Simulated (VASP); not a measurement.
# GaAs (F-43m) in VASP: notebook, part 2 of 2

VASP 6.6.1. The steps go on from the part before.

### Step 3. Single point, r2SCAN (biaxial strain -2%)

Input file POSCAR:

```
GaAs
1.0
   -1.9589071062     -1.1309755451      3.2939719739
    1.9589071062     -1.1309755451      3.2939719739
    0.0000000000      2.2619510902      3.2939719739
Ga As
1 1
Direct
   -0.0013455750     -0.0013455750     -0.0013455750
    0.7513455750      0.7513455750      0.7513455750
```

Input file INCAR.step1:

```
PREC = Accurate ; ENCUT = 520
ISMEAR = 0 ; SIGMA = 0.01
LREAL = False ; LASPH = True
NELM = 80 ; NBANDS = 16
GGA = PE ; ALGO = Normal
EDIFF = 1E-4 ; LWAVE = True
LCHARG = False ; LUSENCCL = False
```

Input file INCAR.step2:

```
PREC = Accurate ; ENCUT = 520
EDIFF = 1E-7 ; ISMEAR = 0
SIGMA = 0.01 ; LREAL = False
LASPH = True ; NELM = 80
ALGO = Normal ; ISIF = 2
LWAVE = False ; LCHARG = False
METAGGA = R2SCAN ; LMIXTAU = True
NBANDS = 16 ; ISTART = 1
LUSENCCL = False
```

Input file KPOINTS:

```
Automatic mesh
0
Gamma
  6 6 6
```

Potentials or basis: VASP PAW PBE potentials, release 64 (Ga_d, As).

Command:

```
$ cat potpaw_PBE.64/Ga_d/POTCAR potpaw_PBE.64/As/POTCAR > POTCAR
$ cp INCAR.step1 INCAR
$ mpirun -np 1 vasp_std > vasp.out
$ cp INCAR.step2 INCAR
$ mpirun -np 1 vasp_std > vasp.out
```

OUTCAR:

```text
PREC = Accurate
   ENCUT = 520
   EDIFF = 1E-7
   ISMEAR = 0
   LREAL = False
   LASPH = True
   NELM = 80
   ISIF = 2
   METAGGA = R2SCAN
   ISTART = 1

 ion  position               nearest neighbor table
   1  0.999  0.999  0.999-   2 2.42   2 2.42   2 2.42   2 2.44
   2  0.751  0.751  0.751-   1 2.42   1 2.42   1 2.42   1 2.44

  LATTYP: Found a trigonal (rhomboedric) cell.
 ALAT       =     3.9958320910
 COS(alpha) =     0.5193342049

  Lattice vectors:

 A1 = (  -1.9589071062,  -1.1309755451,   3.2939719739)
 A2 = (   1.9589071062,  -1.1309755451,   3.2939719739)
[... 627 lines left out ...]
      4     -11.2346      2.00000
      5     -11.2078      2.00000
      6      -6.6332      2.00000
[... 8 lines left out ...]
     15      17.0040      0.00000
     16      18.3723      0.00000

 [... further k-points ...]
[... 5 lines left out ...]
  --------------------------------------------------------------------------------------
  -------------------------------------------------------------------------------------
  Total        1.2091764      1.2091764      0.1619841      0.0000000      0.0000000      0.0000000
  in kB       44.2447796     44.2447796      5.9271335      0.0000000      0.0000000      0.0000000
  external PRESSURE =      31.4722309 kB  Pullay stress =       0.0000000 kB

 VOLUME and BASIS-vectors are now :
 -----------------------------------------------------------------------------
  energy-cutoff  :      520.00
  volume of cell :       43.79
      direct lattice vectors                 reciprocal lattice vectors
    -1.958907106 -1.130975545  3.293971974    -0.255244365 -0.147365403  0.101194951
     1.958907106 -1.130975545  3.293971974     0.255244365 -0.147365403  0.101194951
     0.000000000  2.261951090  3.293971974     0.000000000  0.294730805  0.101194951

 POSITION                                       TOTAL-FORCE (eV/Angst)
 -----------------------------------------------------------------------------------
      0.00000      0.00000      9.86862         0.000000      0.000000      0.004247
      0.00000      0.00000      7.42473         0.000000      0.000000     -0.004247
 -----------------------------------------------------------------------------------
    total drift:                               -0.000000     -0.000000      0.009517

  FREE ENERGIE OF THE ION-ELECTRON SYSTEM (eV)
  ---------------------------------------------------
  free  energy   TOTEN  =       -27.0094472904 eV

  energy  without entropy=      -27.0094472904  energy(sigma->0) =      -27.00944729
```

OUTCAR.step1:

```text
PREC = Accurate
   ENCUT = 520
   ISMEAR = 0
   LREAL = False
   LASPH = True
[... 680 lines left out ...]
      0.00000      0.00000      9.86862         0.000000      0.000000     -0.024470
      0.00000      0.00000      7.42473         0.000000      0.000000      0.024470
 -----------------------------------------------------------------------------------
    total drift:                               -0.000000     -0.000000     -0.000955

  FREE ENERGIE OF THE ION-ELECTRON SYSTEM (eV)
  ---------------------------------------------------
  free  energy   TOTEN  =        -8.1768577894 eV

  energy  without entropy=       -8.1768577894  energy(sigma->0) =       -8.17685779
```

OSZICAR.step1:

```text
N       E                     dE             d eps       ncg     rms          rms(c)
DAV:   1     0.857683205319E+02    0.85768E+02   -0.90757E+03  1040   0.158E+03
DAV:   2    -0.163873997226E+01   -0.87407E+02   -0.83190E+02  1192   0.313E+02
DAV:   3    -0.824759387122E+01   -0.66089E+01   -0.65879E+01  1280   0.672E+01
DAV:   4    -0.834794570256E+01   -0.10035E+00   -0.10034E+00  1256   0.910E+00
DAV:   5    -0.834935082560E+01   -0.14051E-02   -0.14051E-02  1304   0.994E-01    0.301E+00
DAV:   6    -0.819818211513E+01    0.15117E+00   -0.21564E-01  1616   0.827E+00    0.183E+00
DAV:   7    -0.817548659174E+01    0.22696E-01   -0.70753E-02  1280   0.196E+00    0.568E-01
DAV:   8    -0.817637674197E+01   -0.89015E-03   -0.11175E-02  1248   0.120E+00    0.124E-01
DAV:   9    -0.817679085139E+01   -0.41411E-03   -0.98519E-04  1240   0.359E-01    0.491E-02
DAV:  10    -0.817685778942E+01   -0.66938E-04   -0.67379E-05  1048   0.100E-01
   1 F= -.81768578E+01 E0= -.81768578E+01  d E =-.556647E-16
```

It took 84 s on 1 × NVIDIA H100 80GB with 1 thread of Intel Xeon Platinum 8481C at 2.70GHz (Sapphire Rapids), shared host; peak memory 1.2 GiB.

Results:

```
Free energy            : -27.0094 eV
Pressure               : 3.1 GPa
Largest force          : 0.004 eV/Å
Band gap on the k mesh : 1.12 eV, direct
```

Forces in eV/Å, atoms in the order of the input:
```
Ga   0.000  0.000  0.004
As   0.000  0.000 -0.004
```

Caveat: the PAW data sets were made with another functional, which shifts forces and pressure a little. A k mesh can miss the band edges.

### Step 4. Single point, r2SCAN (biaxial strain -0.5%)

Input file POSCAR:

```
GaAs
1.0
   -1.9888903783     -1.1482863953      3.2713599521
    1.9888903783     -1.1482863953      3.2713599521
    0.0000000000      2.2965727906      3.2713599521
Ga As
1 1
Direct
   -0.0003234297     -0.0003234297     -0.0003234297
    0.7503234297      0.7503234297      0.7503234297
```

Input file INCAR.step1:

```
SYSTEM = GaAs
PREC = Accurate
ENCUT = 520
ISMEAR = 0
SIGMA = 0.01
LREAL = .FALSE.
LASPH = .TRUE.
NELM = 80
NBANDS = 16
GGA = PE
ALGO = Normal
EDIFF = 1E-4
LWAVE = .TRUE.
LCHARG = .FALSE.
LUSENCCL = .FALSE.
```

Input file INCAR.step2:

```
SYSTEM = GaAs
PREC = Accurate
ENCUT = 520
EDIFF = 1E-6
ISMEAR = 0
SIGMA = 0.01
LREAL = .FALSE.
LASPH = .TRUE.
NELM = 80
ALGO = Normal
ISIF = 2
LWAVE = .FALSE.
LCHARG = .FALSE.
METAGGA = R2SCAN
LMIXTAU = .TRUE.
NBANDS = 16
ISTART = 1
LUSENCCL = .FALSE.
```

Input file KPOINTS:

```
Automatic mesh
0
G
  6 6 6
  0 0 0
```

Command:

```
$ cat potpaw_PBE.64/Ga_d/POTCAR potpaw_PBE.64/As/POTCAR > POTCAR
$ cp INCAR.step1 INCAR
$ mpirun -np 1 vasp_std > vasp.out
$ cp INCAR.step2 INCAR
$ mpirun -np 1 vasp_std > vasp.out
```

Run time: 69 s. Hardware: 1 × NVIDIA H100 80GB with 1 thread of Intel Xeon Platinum 8481C at 2.70GHz (Sapphire Rapids), shared host; peak memory 1.2 GiB.

It converged, with:

* Free energy: -27.0330 eV
* Pressure: 1.2 GPa
* Band gap on the k mesh: 1.04 eV, direct

Forces in eV/Å, atoms in the order of the input:
```
Ga   0.000  0.000  0.002
As   0.000  0.000 -0.002
```

Stress tensor (GPa, compression positive):
```
1.52 0.00 0.00
0.00 1.52 0.00
0.00 0.00 0.62
```

Levels at points of the mesh, in eV from the valence-band top:
```csv
k point,band 5,band 6,band 7,band 8,band 9,band 10,band 11,band 12,band 13,band 14
"(0.00, 0.00, 0.00)",-15.19,-13.29,-0.06,0.00,0.00,1.04,3.97,4.05,4.05,8.25
"(0.50, 0.00, 0.00)",-15.18,-11.40,-6.88,-1.24,-1.21,1.34,4.94,4.97,8.26,11.19
"(0.50, 0.50, 0.00)",-15.17,-10.62,-7.05,-2.85,-2.80,1.71,1.93,10.89,10.91,11.82
"(0.50, 0.50, 0.50)",-15.18,-11.44,-6.90,-1.18,-1.18,1.44,5.00,5.00,8.32,11.14
```

Caveat: the PAW data sets were made with another functional, which shifts forces and pressure a little. A k mesh can miss the band edges.

### Step 5. Single point, r2SCAN (biaxial strain +1%)

Input file POSCAR:

```
GaAs
1.0
   -2.0188736503     -1.1655972455      3.2502343433
    2.0188736503     -1.1655972455      3.2502343433
    0.0000000000      2.3311944909      3.2502343433
Ga As
1 1
Direct
    0.0006152817      0.0006152817      0.0006152817
    0.7493847183      0.7493847183      0.7493847183
```

Input file INCAR.step1:

```
ALGO = Normal
EDIFF = 1E-4
ENCUT = 520
GGA = PE
ISMEAR = 0
LASPH = T
LCHARG = F
LREAL = F
LUSENCCL = F
LWAVE = T
NBANDS = 16
NELM = 80
PREC = Accurate
SIGMA = 0.01
```

Input file INCAR.step2:

```
ALGO = Normal
EDIFF = 1E-7
ENCUT = 520
ISIF = 2
ISMEAR = 0
ISTART = 1
LASPH = T
LCHARG = F
LMIXTAU = T
LREAL = F
LUSENCCL = F
LWAVE = F
METAGGA = R2SCAN
NBANDS = 16
NELM = 80
PREC = Accurate
SIGMA = 0.01
```

Input file KPOINTS:

```
k-points
0
Gamma
  6 6 6
```

Command:

```
$ cat potpaw_PBE.64/Ga_d/POTCAR potpaw_PBE.64/As/POTCAR > POTCAR
$ cp INCAR.step1 INCAR
$ mpirun -np 1 vasp_std > vasp.out
$ cp INCAR.step2 INCAR
$ mpirun -np 1 vasp_std > vasp.out
```

Run time: 85 s. Hardware: 1 × NVIDIA H100 80GB with 1 thread of Intel Xeon Platinum 8481C at 2.70GHz (Sapphire Rapids), shared host; peak memory 1.2 GiB.

Results (log left out):

```
Free energy            : -27.0333 eV
Pressure               : -0.5 GPa
Band gap on the k mesh : 0.80 eV, direct
```

Stress tensor (GPa, compression positive):
```
-1.09  0.00  0.00
 0.00 -1.09  0.00
 0.00  0.00  0.59
```

Levels at points of the mesh, in eV from the valence-band top:
```tsv
k point	band 7	band 8	band 9	band 10	band 11	band 12
(0.00, 0.00, 0.00)	-0.10	-0.10	0.00	0.80	3.91	3.91
(0.50, 0.00, 0.00)	-6.81	-1.23	-1.18	1.29	4.91	4.96
(0.50, 0.50, 0.00)	-6.99	-2.84	-2.73	1.68	1.92	10.61
(0.50, 0.50, 0.50)	-6.77	-1.30	-1.30	1.10	4.84	4.84
```

Caveat: the PAW data sets were made with another functional, which shifts forces and pressure a little. A k mesh can miss the band edges.

### Step 6. Summary

```tsv
cell	gap on the mesh (eV)	pressure (GPa)
as given	1.00	0.6
biaxial strain -2%	1.12	3.1
biaxial strain -0.5%	1.04	1.2
biaxial strain +1%	0.80	-0.5
```

Alike in all rows: task single point; level r2SCAN; potentials or basis VASP PAW PBE potentials, release 64 (Ga_d, As); no spin polarisation; k mesh 6 × 6 × 6; cutoff (eV) 520; smearing gaussian 0.01 eV.

Caveats: the PAW data sets were made with another functional, which shifts forces and pressure a little.

Absolute energies hang on the potentials; compare differences alone.

### Step 7. Against experiment

Step 2. Against the measured gap of GaAs, 1.412 eV (direct; 300 K; “Evidence of valence band perturbations in GaAsN/GaAs(001): A combined variable-angle spectroscopic ellipsometry and modulated photoreflectance investigation”, 2008, arxiv:0805.2212), the calculated 1.00 eV is off by -0.42 eV. 3 values of this kind are on record (1.412 to 1.51 eV); this one was drawn at random among those near their median, those with a stated uncertainty first. Spin-orbit coupling on As, Ga is left out. The value is that of r2SCAN on a finite k mesh, which can miss the band edges, without temperature or zero-point motion.
